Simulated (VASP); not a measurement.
A calculation with VASP 6.6.1 of TiTc (native input, structure from a POSCAR):

File INCAR:

```
ALGO     = Normal         # electronic algorithm
EDIFF    = 1E-6           # SCF threshold, eV
ENCUT    = 520            # plane-wave cutoff, eV
GGA      = CA             # functional
ISIF     = 2              # what is computed and relaxed
ISMEAR   = 0              # smearing method
LASPH    = True           # aspherical terms in the spheres
LCHARG   = False          # write CHGCAR
LREAL    = False          # projectors in reciprocal space
LWAVE    = False          # write WAVECAR
NELM     = 80             # most SCF steps
PREC     = Accurate       # precision mode
SIGMA    = 0.02           # smearing width, eV
```

The input KPOINTS:

```
k-points
0
Gamma
  9 9 9
```

Contents of POSCAR:

```
TiTc
1.0
    3.1100000000      0.0000000000      0.0000000000
    0.0000000000      3.1100000000      0.0000000000
    0.0000000000      0.0000000000      3.1100000000
Tc Ti
1 1
Direct
    0.0000000000      0.0000000000      0.0000000000
    0.5000000000      0.5000000000      0.5000000000
```

Potentials or basis: VASP PAW LDA potentials, release 64 (Tc_pv, Ti_sv).

Run with:

```console
$ cat potpaw_LDA.64/Tc_pv/POTCAR potpaw_LDA.64/Ti_sv/POTCAR > POTCAR
$ mpirun -np 1 vasp_std > vasp.out
```

Q: Write the same calculation in another form: ASE script, structure typed inline.

A: As run:

Contents of run.py:

```python
from ase import Atoms
from ase.calculators.vasp import Vasp
from ase.dft.bandgap import bandgap

atoms = Atoms(
    ['Tc', 'Ti'],
    cell=[[3.11, 0.0, 0.0], [0.0, 3.11, 0.0], [0.0, 0.0, 3.11]],
    scaled_positions=[[0.0, 0.0, 0.0], [0.5, 0.5, 0.5]],
    pbc=True,
)
calc = Vasp(
    directory='calc',
    xc='lda',
    pp='LDA',
    setups='recommended',
    prec='Accurate',
    encut=520,
    ediff=1e-06,
    ismear=0,
    sigma=0.02,
    lreal=False,
    lasph=True,
    nelm=80,
    algo='Normal',
    isif=2,
    lwave=False,
    lcharg=False,
    kpts=[9, 9, 9],
    gamma=True,
    nbands=20,
)
atoms.calc = calc

print('energy (eV):', atoms.get_potential_energy())
print('free energy (eV):', atoms.get_potential_energy(force_consistent=True))
print('forces (eV/A):')
print(atoms.get_forces())
print('stress (eV/A^3, Voigt):', atoms.get_stress())
print('Fermi level (eV):', calc.get_fermi_level())
gap, top, bottom = bandgap(calc)
print('band gap (eV):', gap, 'from (spin, k, band)', top, 'to', bottom)
```

Potentials or basis: VASP PAW LDA potentials, release 64 (Tc_pv, Ti_sv).

Run with:

```console
$ python run.py
```

Both were run:

|  | native input, structure from a POSCAR | ASE script, structure typed inline |
| --- | --- | --- |
| Pressure | -13.3 GPa | -13.3 GPa |
| Band gap on the k mesh | none (metal or under the smearing width) | none (metal or under the smearing width) |

Keys that steer only the numerical path or the files written may differ.

Cost: of two timed runs behind this (LDA single point; inputs of 2 atoms), the shorter took 7 s of wall time and the longer 10 s, on one MPI rank of Intel Xeon Platinum 8488C (Sapphire Rapids). The hosts were shared with other jobs.
